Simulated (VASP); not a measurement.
# AsRu (Pnma) in VASP: further runs

Runs on AsRu. Level: PBEsol. Tasks: single point.

Program: VASP 6.6.1. These are calculated values, not measurements. Logs are shortened: lines on timing, memory, paths and dates and some standing lists are left out, and cuts for length are marked.

### Step 1. The cell of the first run

It takes space group Pnma (No. 62, orthorhombic). Conventional cell: a = 5.670 Å, b = 3.222 Å, c = 6.321 Å, α = 90.00°, β = 90.00°, γ = 90.00°. As (site symmetry m) has 6 Ru at 2.43 to 2.54 Å and 4 As at 2.85 to 3.22 Å within 3.3 Å. Within 3.3 Å of Ru (site symmetry m) lie 6 As at 2.43 to 2.54 Å and 6 Ru at 2.90 to 3.22 Å.

### Step 2. Single point, PBEsol (14.43 Å³/atom)

Input file INCAR:

```
SYSTEM = AsRu
ALGO = Fast ; EDIFF = 1E-6
ENCUT = 520 ; GGA = PS
ISIF = 2 ; ISMEAR = 0
LASPH = .True. ; LCHARG = .False.
LREAL = .False. ; LWAVE = .False.
NBANDS = 48 ; NELM = 100
PREC = Accurate ; SIGMA = 0.1
```

Input file KPOINTS:

```
k-points
0
Gamma
  6 10 6
  0 0 0
```

Input file POSCAR:

```
AsRu
1.0
    5.6696884340      0.0000000000      0.0000000000
    0.0000000000      3.2220480490      0.0000000000
    0.0000000000      0.0000000000      6.3207698596
As Ru
4 4
Direct
    0.6947029044      0.2500000000      0.0652835306
    0.3052970956      0.7500000000      0.9347164694
    0.1947029044      0.2500000000      0.4347164694
    0.8052970956      0.7500000000      0.5652835306
    0.5026056546      0.2500000000      0.7022771350
    0.4973943454      0.7500000000      0.2977228650
    1.0026056546      0.2500000000      0.7977228650
   -0.0026056546      0.7500000000      0.2022771350
```

Potentials or basis: VASP PAW PBE potentials, release 64 (As, Ru_pv).

On the command line:

```console
$ cat potpaw_PBE.64/As/POTCAR potpaw_PBE.64/Ru_pv/POTCAR > POTCAR
$ mpirun -np 1 vasp_std > vasp.out
```

OUTCAR:

```text
SYSTEM = AsRu
   EDIFF = 1E-6
   ENCUT = 520
   GGA = PS
   ISIF = 2
   ISMEAR = 0
   LASPH = .True.
   LREAL = .False.
   NELM = 100
   PREC = Accurate

 ion  position               nearest neighbor table
   1  0.695  0.250  0.065-   7 2.43   6 2.45   6 2.45   8 2.51   8 2.51   5 2.54   2 2.85   2 2.85

   2  0.305  0.750  0.935-   8 2.43   5 2.45   5 2.45   7 2.51   7 2.51   6 2.54   1 2.85   1 2.85

   3  0.195  0.250  0.435-   5 2.43   8 2.45   8 2.45   6 2.51   6 2.51   7 2.54   4 2.85   4 2.85

   4  0.805  0.750  0.565-   6 2.43   7 2.45   7 2.45   5 2.51   5 2.51   8 2.54   3 2.85   3 2.85

   5  0.503  0.250  0.702-   3 2.43   2 2.45   2 2.45   4 2.51   4 2.51   1 2.54   7 2.90   7 2.90
                             6 3.02   6 3.02
   6  0.497  0.750  0.298-   4 2.43   1 2.45   1 2.45   3 2.51   3 2.51   2 2.54   8 2.90   8 2.90
                             5 3.02   5 3.02
   7  0.003  0.250  0.798-   1 2.43   4 2.45   4 2.45   2 2.51   2 2.51   3 2.54   5 2.90   5 2.90
                             8 3.02   8 3.02
   8  0.997  0.750  0.202-   2 2.43   3 2.45   3 2.45   1 2.51   1 2.51   4 2.54   6 2.90   6 2.90
                             7 3.02   7 3.02

  LATTYP: Found a simple orthorhombic cell.
 ALAT       =     3.2220480490
 B/A-ratio  =     1.7596535954
 C/A-ratio  =     1.9617242709

  Lattice vectors:

 A1 = (   0.0000000000,  -3.2220480490,   0.0000000000)
 A2 = (   5.6696884340,   0.0000000000,   0.0000000000)
 A3 = (   0.0000000000,   0.0000000000,   6.3207698596)

Analysis of symmetry for initial positions (statically):
=====================================================================
 Subroutine PRICEL returns:
 Original cell was already a primitive cell.

 Routine SETGRP: Setting up the symmetry group for a
 simple orthorhombic supercell.

 Subroutine GETGRP returns: Found  8 space group operations
 (whereof  2 operations were pure point group operations)
 out of a pool of  8 trial point group operations.

The static configuration has the point symmetry S_2 .
 The point group associated with its full space group is D_2h.

Analysis of symmetry for dynamics (positions and initial velocities):
=====================================================================
 Subroutine PRICEL returns:
 Original cell was already a primitive cell.

 Routine SETGRP: Setting up the symmetry group for a
 simple orthorhombic supercell.

 Subroutine GETGRP returns: Found  8 space group operations
 (whereof  2 operations were pure point group operations)
 out of a pool of  8 trial point group operations.

The dynamic configuration has the point symmetry S_2 .
 The point group associated with its full space group is D_2h.

 Subroutine INISYM returns: Found  8 space group operations
 (whereof  2 operations are pure point group operations),
 and found     1 'primitive' translations

----------------------------------------------------------------------------------------

                                     Primitive cell

  volume of cell :     115.4679

  direct lattice vectors                    reciprocal lattice vectors
     5.669688434  0.000000000  0.000000000     0.176376535  0.000000000  0.000000000
     0.000000000  3.222048049  0.000000000     0.000000000  0.310361604  0.000000000
     0.000000000  0.000000000  6.320769860     0.000000000  0.000000000  0.158208576

  length of vectors
     5.669688434  3.222048049  6.320769860     0.176376535  0.310361604  0.158208576

  position of ions in fractional coordinates (direct lattice)
     0.694702904  0.250000000  0.065283531
     0.305297096  0.750000000  0.934716469
     0.194702904  0.250000000  0.434716469
     0.805297096  0.750000000  0.565283531
     0.502605655  0.250000000  0.702277135
     0.497394345  0.750000000  0.297722865
     0.002605655  0.250000000  0.797722865
     0.997394345  0.750000000  0.202277135

  ion indices of the primitive-cell ions
   primitive index   ion index
                 1           1
                 2           2
                 3           3
                 4           4
                 5           5
                 6           6
                 7           7
                 8           8

----------------------------------------------------------------------------------------

 KPOINTS: k-points

Automatic generation of k-mesh.
 Grid dimensions read from file:
 generate k-points for:    6   10    6

 Generating k-lattice:

  Cartesian coordinates                     Fractional coordinates (reciprocal lattice)
     0.029396089  0.000000000  0.000000000     0.166666667  0.000000000  0.000000000
     0.000000000  0.031036160  0.000000000     0.000000000  0.100000000  0.000000000
     0.000000000  0.000000000  0.026368096     0.000000000  0.000000000  0.166666667

  Length of vectors
     0.029396089  0.031036160  0.026368096

  Shift w.r.t. Gamma in fractional coordinates (k-lattice)
     0.000000000  0.000000000  0.000000000

 Subroutine IBZKPT returns following result:
 ===========================================

 Found     96 irreducible k-points:

 Following reciprocal coordinates:
            Coordinates               Weight
  0.000000  0.000000  0.000000      1.000000
  0.166667  0.000000  0.000000      2.000000
  0.333333  0.000000  0.000000      2.000000
  0.500000  0.000000  0.000000      1.000000
  0.000000  0.100000  0.000000      2.000000
  0.166667  0.100000  0.000000      4.000000
[... 16 lines left out ...]
  0.333333  0.500000  0.000000      2.000000
  0.500000  0.500000  0.000000      1.000000
 [... further k-points ...]
   k-points           NKPTS =     96   k-points in BZ     NKDIM =     96   number of bands    NBANDS=     48
   number of dos      NEDOS =    301   number of ions     NIONS =      8
   total plane-waves  NPLWV =  48384
   dimension x,y,z NGX =    42 NGY =   24 NGZ =   48
   dimension x,y,z NGXF=    84 NGYF=   48 NGZF=   96
   ions per type =               4   4
   NGX,Y,Z   is equivalent  to a cutoff of  12.32, 12.38, 12.62 a.u.
   NGXF,Y,Z  is equivalent  to a cutoff of  24.63, 24.77, 25.25 a.u.
 SYSTEM =  AsRu
   PREC   = accura    normal or accurate (medium, high low for compatibility)
   ISTART =      0    job   : 0-new  1-cont  2-samecut
   ICHARG =      2    charge: 1-file 2-atom 10-const
   ISPIN  =      1    spin polarized calculation?
   LNONCOLLINEAR =      F non collinear calculations
   LSORBIT =      F    spin-orbit coupling
   LASPH  =      T    aspherical Exc in radial PAW
   ENCUT  =  520.0 eV  38.22 Ry    6.18 a.u.  10.54  5.99 11.75*2*pi/ulx,y,z
   NELM   =    100;   NELMIN=  2; NELMDL= -5     # of ELM steps
   EDIFF  = 0.1E-05   stopping-criterion for ELM
   LREAL  =      F    real-space projection
   EDIFFG = 0.1E-04   stopping-criterion for IOM
   NSW    =      0    number of steps for IOM
   IBRION =     -1    ionic relax: 0-MD 1-quasi-New 2-CG
   NFREE  =      0    steps in history (QN), initial steepest desc. (CG)
   ISIF   =      2    stress and relaxation
   ISYM   =      2    0-nonsym 1-usesym 2-fastsym
   POTIM  = 0.5000    time-step for ionic-motion
   TEBEG  =    0.0;   TEEND  =   0.0 temperature during run
   PSTRESS=    0.0 pullay stress
   NELECT =      76.0000    total number of electrons
   NUPDOWN=      -1.0000    fix difference up-down
   EMIN   =  10.00;   EMAX   =-10.00  energy-range for DOS
   EFERMI =   0.00;   METHOD = LEGACY
   ISMEAR =     0;   SIGMA  =   0.10  broadening in eV -4-tet -1-fermi 0-gaus
   EFERMI_NEDOS =   21; number of points for ismear=-14 and -15
   IALGO  =     68    algorithm
   IMIX   =      4    mixing-type and parameters
     AMIX     =   0.40;   BMIX     =  1.00
     AMIX_MAG =   1.60;   BMIX_MAG =  1.00
  volume/ion in A,a.u.               =      14.43        97.40
  Fermi-wavevector in a.u.,A,eV,Ry     =   1.424051  2.691067 27.591555  2.027922
  Thomas-Fermi vector in A             =   2.544584
   LORBIT       =      0    0 simple, 1 ext, 2 COOP (PROOUT), +10 PAW based schemes
   GGA     = PS    functional components
   LHFCALC =     F    Hartree Fock is set to
   AEXX    =    0.0000 exact exchange contribution
   IVDW    =     0    specifies the selected vdW correction
   LEPSILON=     F    determine dielectric tensor
   LRPA    =     F    only Hartree local field effects (RPA)
 non-spin polarized calculation
 RMM-DIIS sequential band-by-band and
 Gauss-broadening in eV      SIGMA  =   0.10
  energy-cutoff  :      520.00
  volume of cell :      115.47
 maximum number of plane-waves:      3136
   NGX = 21   NGY = 11   NGZ = 23

 number of electron      76.0000023 magnetization

 Free energy of the ion-electron system (eV)
  ---------------------------------------------------
  ext. energy  EPLUGINS =         0.00000000
  ---------------------------------------------------
  free energy    TOTEN  =       -63.24536477 eV

  energy without entropy =      -63.21893053  energy(sigma->0) =      -63.23214765

 E-fermi :  10.7412     XC(G=0): -12.8676

 val. band max:       10.7325803223   @ k =   0.1667   0.5000   0.0000
 cond. band min:      10.7492926552   @ k =   0.0000   0.3000   0.1667
 fundamental gap:      0.0167123329
 Fermi energy:        10.7411719532

 k-point     1 :       0.0000    0.0000    0.0000
  band No.  band energies     occupation
      1     -32.2308      2.00000
      2     -32.2081      2.00000
      3     -32.0174      2.00000
      4     -32.0153      2.00000
      5     -31.9602      2.00000
      6     -31.9201      2.00000
[... 40 lines left out ...]
     47      15.6434      0.00000
     48      16.1605      0.00000

 k-point     2 :       0.1667    0.0000    0.0000
  band No.  band energies     occupation
      1     -32.2140      2.00000
      2     -32.1914      2.00000
      3     -32.0261      2.00000
      4     -32.0112      2.00000
      5     -31.9770      2.00000
      6     -31.9180      2.00000
[... 1114 lines left out ...]
 k-point    24 :       0.5000    0.5000    0.0000
  band No.  band energies     occupation
      1     -32.0805      2.00000
      2     -32.0805      2.00000
      3     -32.0805      2.00000
      4     -32.0805      2.00000
      5     -32.0009      2.00000
      6     -32.0009      2.00000
[... 40 lines left out ...]
     47      15.4560      0.00000
     48      15.4560      0.00000

 [... further k-points ...]

------------------------ aborting loop because EDIFF is reached ----------------------------------------

  FORCE on cell =-STRESS in cart. coord.  units (eV):
  Direction    XX          YY          ZZ          XY          YZ          ZX
  --------------------------------------------------------------------------------------
  -------------------------------------------------------------------------------------
  Total        5.0286545      5.0420661      5.0951156      0.0000000      0.0000000      0.0000000
  in kB       69.7752169     69.9613107     70.6973991      0.0000000      0.0000000      0.0000000
  external PRESSURE =      70.1446422 kB  Pullay stress =       0.0000000 kB

 VOLUME and BASIS-vectors are now :
 -----------------------------------------------------------------------------
  energy-cutoff  :      520.00
  volume of cell :      115.47
      direct lattice vectors                 reciprocal lattice vectors
     5.669688434  0.000000000  0.000000000     0.176376535  0.000000000  0.000000000
     0.000000000  3.222048049  0.000000000     0.000000000  0.310361604  0.000000000
     0.000000000  0.000000000  6.320769860     0.000000000  0.000000000  0.158208576

 POSITION                                       TOTAL-FORCE (eV/Angst)
 -----------------------------------------------------------------------------------
      3.93875      0.80551      0.41264         0.006989     -0.000000     -0.004467
      1.73094      2.41654      5.90813        -0.006989      0.000000      0.004467
      1.10390      0.80551      2.74774         0.006989     -0.000000      0.004467
      4.56578      2.41654      3.57303        -0.006989     -0.000000     -0.004467
      2.84962      0.80551      4.43893         0.007330     -0.000000     -0.016659
      2.82007      2.41654      1.88184        -0.007330      0.000000      0.016659
      0.01477      0.80551      5.04222         0.007330      0.000000      0.016659
      5.65492      2.41654      1.27855        -0.007330     -0.000000     -0.016659
 -----------------------------------------------------------------------------------
    total drift:                                0.000000     -0.000000     -0.000000

  FREE ENERGIE OF THE ION-ELECTRON SYSTEM (eV)
  ---------------------------------------------------
  free  energy   TOTEN  =       -63.2453647697 eV

  energy  without entropy=      -63.2189305345  energy(sigma->0) =      -63.23214765
```

It took 11 min on 1 thread of Oxide Virtual Turin-like, shared host; peak memory 0.46 GiB.

Results:

```
Free energy            : -63.2454 eV
Pressure               : 7.0 GPa
Largest force          : 0.018 eV/Å
Band gap on the k mesh : zero (bands 38 and 39 overlap by 0.52 eV)
```

Forces on the atoms (eV/Å):
```
As   0.007  0.000 -0.004
As  -0.007  0.000  0.004
As   0.007  0.000  0.004
As  -0.007  0.000 -0.004
Ru   0.007  0.000 -0.017
Ru  -0.007  0.000  0.017
Ru   0.007  0.000  0.017
Ru  -0.007  0.000 -0.017
```

Stress tensor (GPa, compression positive):
```
6.98 0.00 0.00
0.00 7.00 0.00
0.00 0.00 7.07
```

Caveat: the cell stands under pressure; the PAW data sets were made with another functional, which shifts forces and pressure a little.

(Continued in part 2 of 2.)
